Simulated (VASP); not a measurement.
# Na2BrCl (R-3m) in VASP: notebook, part 2 of 2

VASP 6.6.1. The steps go on from the part before.

### Step 4. Single point, LDA

The input, INCAR:

```
PREC = Accurate
ENCUT = 500
EDIFF = 1E-6
ISMEAR = 0
SIGMA = 0.01
LREAL = F
LASPH = T
NELM = 120
ALGO = Normal
ISIF = 2
LWAVE = F
LCHARG = T
LELF = T
LVHAR = T
NBANDS = 22
GGA_COMPAT = F
```

The input, KPOINTS:

```
Automatic mesh
0
Gamma
  4 4 4
```

The input, POSCAR:

```
Na2BrCl
1.0
    2.0360244550      1.1754992672      6.6581171633
   -2.0360244550      1.1754992672      6.6581171633
    0.0000000000     -2.3509985343      6.6581171633
Na Br Cl
2 1 1
Direct
    0.2541929500      0.2541929500      0.2541929500
    0.7458070500      0.7458070500      0.7458070500
    0.5000000000      0.5000000000      0.5000000000
    0.0000000000      0.0000000000      0.0000000000
```

Potentials or basis: VASP PAW LDA potentials, release 64 (Na_pv, Br, Cl).

Started as:

```console
> cat potpaw_LDA.64/Na_pv/POTCAR potpaw_LDA.64/Br/POTCAR potpaw_LDA.64/Cl/POTCAR > POTCAR
> mpirun -np 1 vasp_std > vasp.out
```

OUTCAR:

```text
PREC = Accurate
   ENCUT = 500
   EDIFF = 1E-6
   ISMEAR = 0
   LREAL = F
   LASPH = T
   NELM = 120
   ISIF = 2

 ion  position               nearest neighbor table
   1  0.254  0.254  0.254-
   2  0.746  0.746  0.746-
   3  0.500  0.500  0.500-
   4  0.000  0.000  0.000-

  LATTYP: Found a trigonal (rhomboedric) cell.
 ALAT       =     7.0609998066
 COS(alpha) =     0.8337109790

  Lattice vectors:

 A1 = (   2.0360244550,   1.1754992672,   6.6581171633)
 A2 = (  -2.0360244550,   1.1754992672,   6.6581171633)
 A3 = (   0.0000000000,  -2.3509985343,   6.6581171633)

Analysis of symmetry for initial positions (statically):
=====================================================================
 Subroutine PRICEL returns:
 Original cell was already a primitive cell.

 Routine SETGRP: Setting up the symmetry group for a
 trigonal (rhombohedral) supercell.

 Subroutine GETGRP returns: Found 12 space group operations
 (whereof 12 operations were pure point group operations)
 out of a pool of 12 trial point group operations.

The static configuration has the point symmetry D_3d.

Analysis of symmetry for dynamics (positions and initial velocities):
=====================================================================
 Subroutine PRICEL returns:
 Original cell was already a primitive cell.

 Routine SETGRP: Setting up the symmetry group for a
 trigonal (rhombohedral) supercell.

 Subroutine GETGRP returns: Found 12 space group operations
 (whereof 12 operations were pure point group operations)
 out of a pool of 12 trial point group operations.

The dynamic configuration has the point symmetry D_3d.

 Subroutine INISYM returns: Found 12 space group operations
 (whereof 12 operations are pure point group operations),
 and found     1 'primitive' translations

----------------------------------------------------------------------------------------

                                     Primitive cell

  volume of cell :      95.6110

  direct lattice vectors                    reciprocal lattice vectors
     2.036024455  1.175499267  6.658117163     0.245576618  0.141783727  0.050064204
    -2.036024455  1.175499267  6.658117163    -0.245576618  0.141783727  0.050064204
     0.000000000 -2.350998534  6.658117163     0.000000000 -0.283567453  0.050064204

  length of vectors
     7.060999807  7.060999807  7.060999807     0.287952991  0.287952991  0.287952991

  position of ions in fractional coordinates (direct lattice)
     0.254192950  0.254192950  0.254192950
     0.745807050  0.745807050  0.745807050
     0.500000000  0.500000000  0.500000000
     0.000000000  0.000000000  0.000000000

  ion indices of the primitive-cell ions
   primitive index   ion index
                 1           1
                 2           2
                 3           3
                 4           4

----------------------------------------------------------------------------------------

 KPOINTS: Automatic mesh

Automatic generation of k-mesh.
 Grid dimensions read from file:
 generate k-points for:    4    4    4

 Generating k-lattice:

  Cartesian coordinates                     Fractional coordinates (reciprocal lattice)
     0.061394155  0.035445932  0.012516051     0.250000000  0.000000000  0.000000000
    -0.061394155  0.035445932  0.012516051     0.000000000  0.250000000  0.000000000
     0.000000000 -0.070891863  0.012516051     0.000000000  0.000000000  0.250000000

  Length of vectors
     0.071988248  0.071988248  0.071988248

  Shift w.r.t. Gamma in fractional coordinates (k-lattice)
     0.000000000  0.000000000  0.000000000

 Subroutine IBZKPT returns following result:
 ===========================================

 Found     13 irreducible k-points:

 Following reciprocal coordinates:
            Coordinates               Weight
  0.000000  0.000000  0.000000      1.000000
  0.250000  0.000000  0.000000      6.000000
  0.500000  0.000000  0.000000      3.000000
  0.250000  0.250000  0.000000      6.000000
  0.500000  0.250000  0.000000     12.000000
 -0.250000  0.250000  0.000000      6.000000
  0.500000  0.500000  0.000000      3.000000
  0.250000  0.250000  0.250000      2.000000
  0.500000  0.250000  0.250000      6.000000
 -0.250000  0.250000  0.250000      6.000000
  0.500000  0.500000  0.250000      6.000000
 -0.250000  0.500000  0.250000      6.000000
  0.500000  0.500000  0.500000      1.000000
   k-points           NKPTS =     13   k-points in BZ     NKDIM =     13   number of bands    NBANDS=     22
   number of dos      NEDOS =    301   number of ions     NIONS =      4
   total plane-waves  NPLWV = 157464
   dimension x,y,z NGX =    54 NGY =   54 NGZ =   54
   dimension x,y,z NGXF=   108 NGYF=  108 NGZF=  108
   ions per type =               2   1   1
   NGX,Y,Z   is equivalent  to a cutoff of  12.71, 12.71, 12.71 a.u.
   NGXF,Y,Z  is equivalent  to a cutoff of  25.43, 25.43, 25.43 a.u.
 SYSTEM =  unknown system
   PREC   = accura    normal or accurate (medium, high low for compatibility)
   ISTART =      0    job   : 0-new  1-cont  2-samecut
   ICHARG =      2    charge: 1-file 2-atom 10-const
   ISPIN  =      1    spin polarized calculation?
   LNONCOLLINEAR =      F non collinear calculations
   LSORBIT =      F    spin-orbit coupling
   LASPH  =      T    aspherical Exc in radial PAW
   ENCUT  =  500.0 eV  36.75 Ry    6.06 a.u.  12.87 12.87 12.87*2*pi/ulx,y,z
   NELM   =    120;   NELMIN=  2; NELMDL= -5     # of ELM steps
   EDIFF  = 0.1E-05   stopping-criterion for ELM
   LREAL  =      F    real-space projection
   EDIFFG = 0.1E-04   stopping-criterion for IOM
   NSW    =      0    number of steps for IOM
   IBRION =     -1    ionic relax: 0-MD 1-quasi-New 2-CG
   NFREE  =      0    steps in history (QN), initial steepest desc. (CG)
   ISIF   =      2    stress and relaxation
   ISYM   =      2    0-nonsym 1-usesym 2-fastsym
   POTIM  = 0.5000    time-step for ionic-motion
   TEBEG  =    0.0;   TEEND  =   0.0 temperature during run
   PSTRESS=    0.0 pullay stress
   NELECT =      28.0000    total number of electrons
   NUPDOWN=      -1.0000    fix difference up-down
   EMIN   =  10.00;   EMAX   =-10.00  energy-range for DOS
   EFERMI =   0.00;   METHOD = LEGACY
   ISMEAR =     0;   SIGMA  =   0.01  broadening in eV -4-tet -1-fermi 0-gaus
   EFERMI_NEDOS =   21; number of points for ismear=-14 and -15
   IALGO  =     38    algorithm
   IMIX   =      4    mixing-type and parameters
     AMIX     =   0.40;   BMIX     =  1.00
     AMIX_MAG =   1.60;   BMIX_MAG =  1.00
  volume/ion in A,a.u.               =      23.90       161.30
  Fermi-wavevector in a.u.,A,eV,Ry     =   1.087155  2.054425 16.080809  1.181906
  Thomas-Fermi vector in A             =   2.223308
   LORBIT       =      0    0 simple, 1 ext, 2 COOP (PROOUT), +10 PAW based schemes
   GGA     = CA    functional components
   LHFCALC =     F    Hartree Fock is set to
   AEXX    =    0.0000 exact exchange contribution
   IVDW    =     0    specifies the selected vdW correction
   LEPSILON=     F    determine dielectric tensor
   LRPA    =     F    only Hartree local field effects (RPA)
 non-spin polarized calculation
 Gauss-broadening in eV      SIGMA  =   0.01
  energy-cutoff  :      500.00
  volume of cell :       95.61
 maximum number of plane-waves:      2454
 NGX is ok and might be reduce to    54
   NGX = 25   NGY = 25   NGZ = 25

 number of electron      28.0000000 magnetization

 Free energy of the ion-electron system (eV)
  ---------------------------------------------------
  ext. energy  EPLUGINS =         0.00000000
  ---------------------------------------------------
  free energy    TOTEN  =       -14.07684816 eV

  energy without entropy =      -14.07684816  energy(sigma->0) =      -14.07684816

 E-fermi :  -0.3024     XC(G=0):  -8.6726

 val. band max:       -0.4319751392   @ k =   0.0000   0.0000   0.0000
 cond. band min:       3.5174194311   @ k =   0.0000   0.0000   0.0000
 fundamental gap:      3.9493945704
 Fermi energy:        -0.3023892655

 k-point     1 :       0.0000    0.0000    0.0000
  band No.  band energies     occupation
      1     -21.9265      2.00000
      2     -21.9022      2.00000
      3     -21.9022      2.00000
      4     -21.9009      2.00000
      5     -21.9002      2.00000
      6     -21.9002      2.00000
[... 299 lines left out ...]
      6     -21.9007      2.00000
[... 14 lines left out ...]
     21       9.7150      0.00000
     22       9.7150      0.00000

------------------------ aborting loop because EDIFF is reached ----------------------------------------

  FORCE on cell =-STRESS in cart. coord.  units (eV):
  Direction    XX          YY          ZZ          XY          YZ          ZX
  --------------------------------------------------------------------------------------
  -------------------------------------------------------------------------------------
  Total       -1.0218518     -1.0218518     -1.0570287      0.0000000     -0.0000000      0.0000000
  in kB      -17.1234189    -17.1234189    -17.7128857      0.0000000     -0.0000000      0.0000000
  external PRESSURE =     -17.3199078 kB  Pullay stress =       0.0000000 kB

 VOLUME and BASIS-vectors are now :
 -----------------------------------------------------------------------------
  energy-cutoff  :      500.00
  volume of cell :       95.61
      direct lattice vectors                 reciprocal lattice vectors
     2.036024455  1.175499267  6.658117163     0.245576618  0.141783727  0.050064204
    -2.036024455  1.175499267  6.658117163    -0.245576618  0.141783727  0.050064204
     0.000000000 -2.350998534  6.658117163     0.000000000 -0.283567453  0.050064204

 POSITION                                       TOTAL-FORCE (eV/Angst)
 -----------------------------------------------------------------------------------
      0.00000      0.00000      5.07734        -0.000000      0.000000      0.006751
      0.00000      0.00000     14.89701        -0.000000     -0.000000     -0.006751
      0.00000      0.00000      9.98718         0.000000     -0.000000     -0.000000
      0.00000      0.00000      0.00000        -0.000000     -0.000000      0.000000
 -----------------------------------------------------------------------------------
    total drift:                               -0.000000     -0.000000      0.000000

  FREE ENERGIE OF THE ION-ELECTRON SYSTEM (eV)
  ---------------------------------------------------
  free  energy   TOTEN  =       -14.0768481564 eV

  energy  without entropy=      -14.0768481564  energy(sigma->0) =      -14.07684816
```

OSZICAR:

```text
N       E                     dE             d eps       ncg     rms          rms(c)
DAV:   1     0.240849680656E+03    0.24085E+03   -0.13250E+04   572   0.122E+03
DAV:   2     0.580870724949E+01   -0.23504E+03   -0.22339E+03   650   0.334E+02
DAV:   3    -0.139383739450E+02   -0.19747E+02   -0.19614E+02   710   0.963E+01
DAV:   4    -0.143988820709E+02   -0.46051E+00   -0.46009E+00   656   0.164E+01
DAV:   5    -0.144085757412E+02   -0.96937E-02   -0.96931E-02   758   0.233E+00    0.259E+00
DAV:   6    -0.141182946036E+02    0.29028E+00   -0.48181E-01   662   0.365E+00    0.176E+00
DAV:   7    -0.140800001196E+02    0.38294E-01   -0.10737E-01   714   0.167E+00    0.111E+00
DAV:   8    -0.140771043923E+02    0.28957E-02   -0.96136E-03   674   0.776E-01    0.325E-01
DAV:   9    -0.140768352050E+02    0.26919E-03   -0.88138E-04   668   0.197E-01    0.824E-02
DAV:  10    -0.140768564522E+02   -0.21247E-04   -0.28960E-04   702   0.986E-02    0.219E-02
DAV:  11    -0.140768504454E+02    0.60068E-05   -0.17395E-05   680   0.295E-02    0.167E-02
DAV:  12    -0.140768481953E+02    0.22501E-05   -0.10423E-05   682   0.173E-02    0.392E-03
DAV:  13    -0.140768481564E+02    0.38852E-07   -0.18952E-06   538   0.816E-03
   1 F= -.14076848E+02 E0= -.14076848E+02  d E =-.207673E-76
```

stdout:

```text
POSCAR found type information on POSCAR NaBrCl
 POSCAR found :  3 types and       4 ions
 scaLAPACK will be used
 LDA part: xc-table for (Slater(with rela. corr.)+CA(PZ))
 , standard interpolation
 POSCAR, INCAR and KPOINTS ok, starting setup
 FFT: planning ... GRIDC
 FFT: planning ... GRID_SOFT
 FFT: planning ... GRID
 WAVECAR not read
 entering main loop
```

Wall time 46 s (1 thread of Intel Xeon Platinum 8488C (Sapphire Rapids), shared host); peak memory 0.29 GiB.

What came out:

```
Free energy            : -14.0768 eV
Pressure               : -1.7 GPa
Largest force          : 0.007 eV/Å
Band gap on the k mesh : 3.95 eV
```

Forces on the atoms (eV/Å):
```
Na   0.000  0.000  0.007
Na   0.000  0.000 -0.007
Br   0.000  0.000  0.000
Cl   0.000  0.000  0.000
```

Levels at points of the mesh, in eV from the valence-band top:
| k point | band 12 | band 13 | band 14 | band 15 | band 16 | band 17 |
| --- | --- | --- | --- | --- | --- | --- |
| (0.00, 0.00, 0.00) | -0.34 | 0.00 | 0.00 | 3.95 | 6.07 | 9.67 |
| (0.50, 0.00, 0.00) | -1.21 | -0.98 | -0.45 | 6.88 | 7.02 | 7.82 |
| (0.50, 0.50, 0.00) | -1.07 | -0.56 | -0.39 | 6.02 | 6.21 | 6.86 |
| (0.50, 0.50, 0.50) | -0.93 | -0.03 | -0.03 | 5.46 | 5.55 | 8.60 |

Caveat: the k points lie up to 0.45 Å⁻¹ apart.

### Step 5. Overview

```csv
level,potentials or basis,gap on the mesh (eV),pressure (GPa),largest force (eV/Å)
BLYP,"VASP PAW PBE potentials, release 64 (Na_pv, Br, Cl)",4.37,2.2,0.02
PBEsol,"VASP PAW PBE potentials, release 64 (Na_pv, Br, Cl)",4.17,0.1,0.01
LDA,"VASP PAW LDA potentials, release 64 (Na_pv, Br, Cl)",3.95,-1.7,0.01
```

Alike in all rows: task single point; no spin polarisation; cell as given; k mesh 4 × 4 × 4; cutoff (eV) 500; smearing gaussian 0.01 eV.

Caveats: all runs use coarse meshes; the PAW data sets were made with another functional, which shifts forces and pressure a little (at least some runs).

Absolute energies hang on the potentials; compare differences alone.
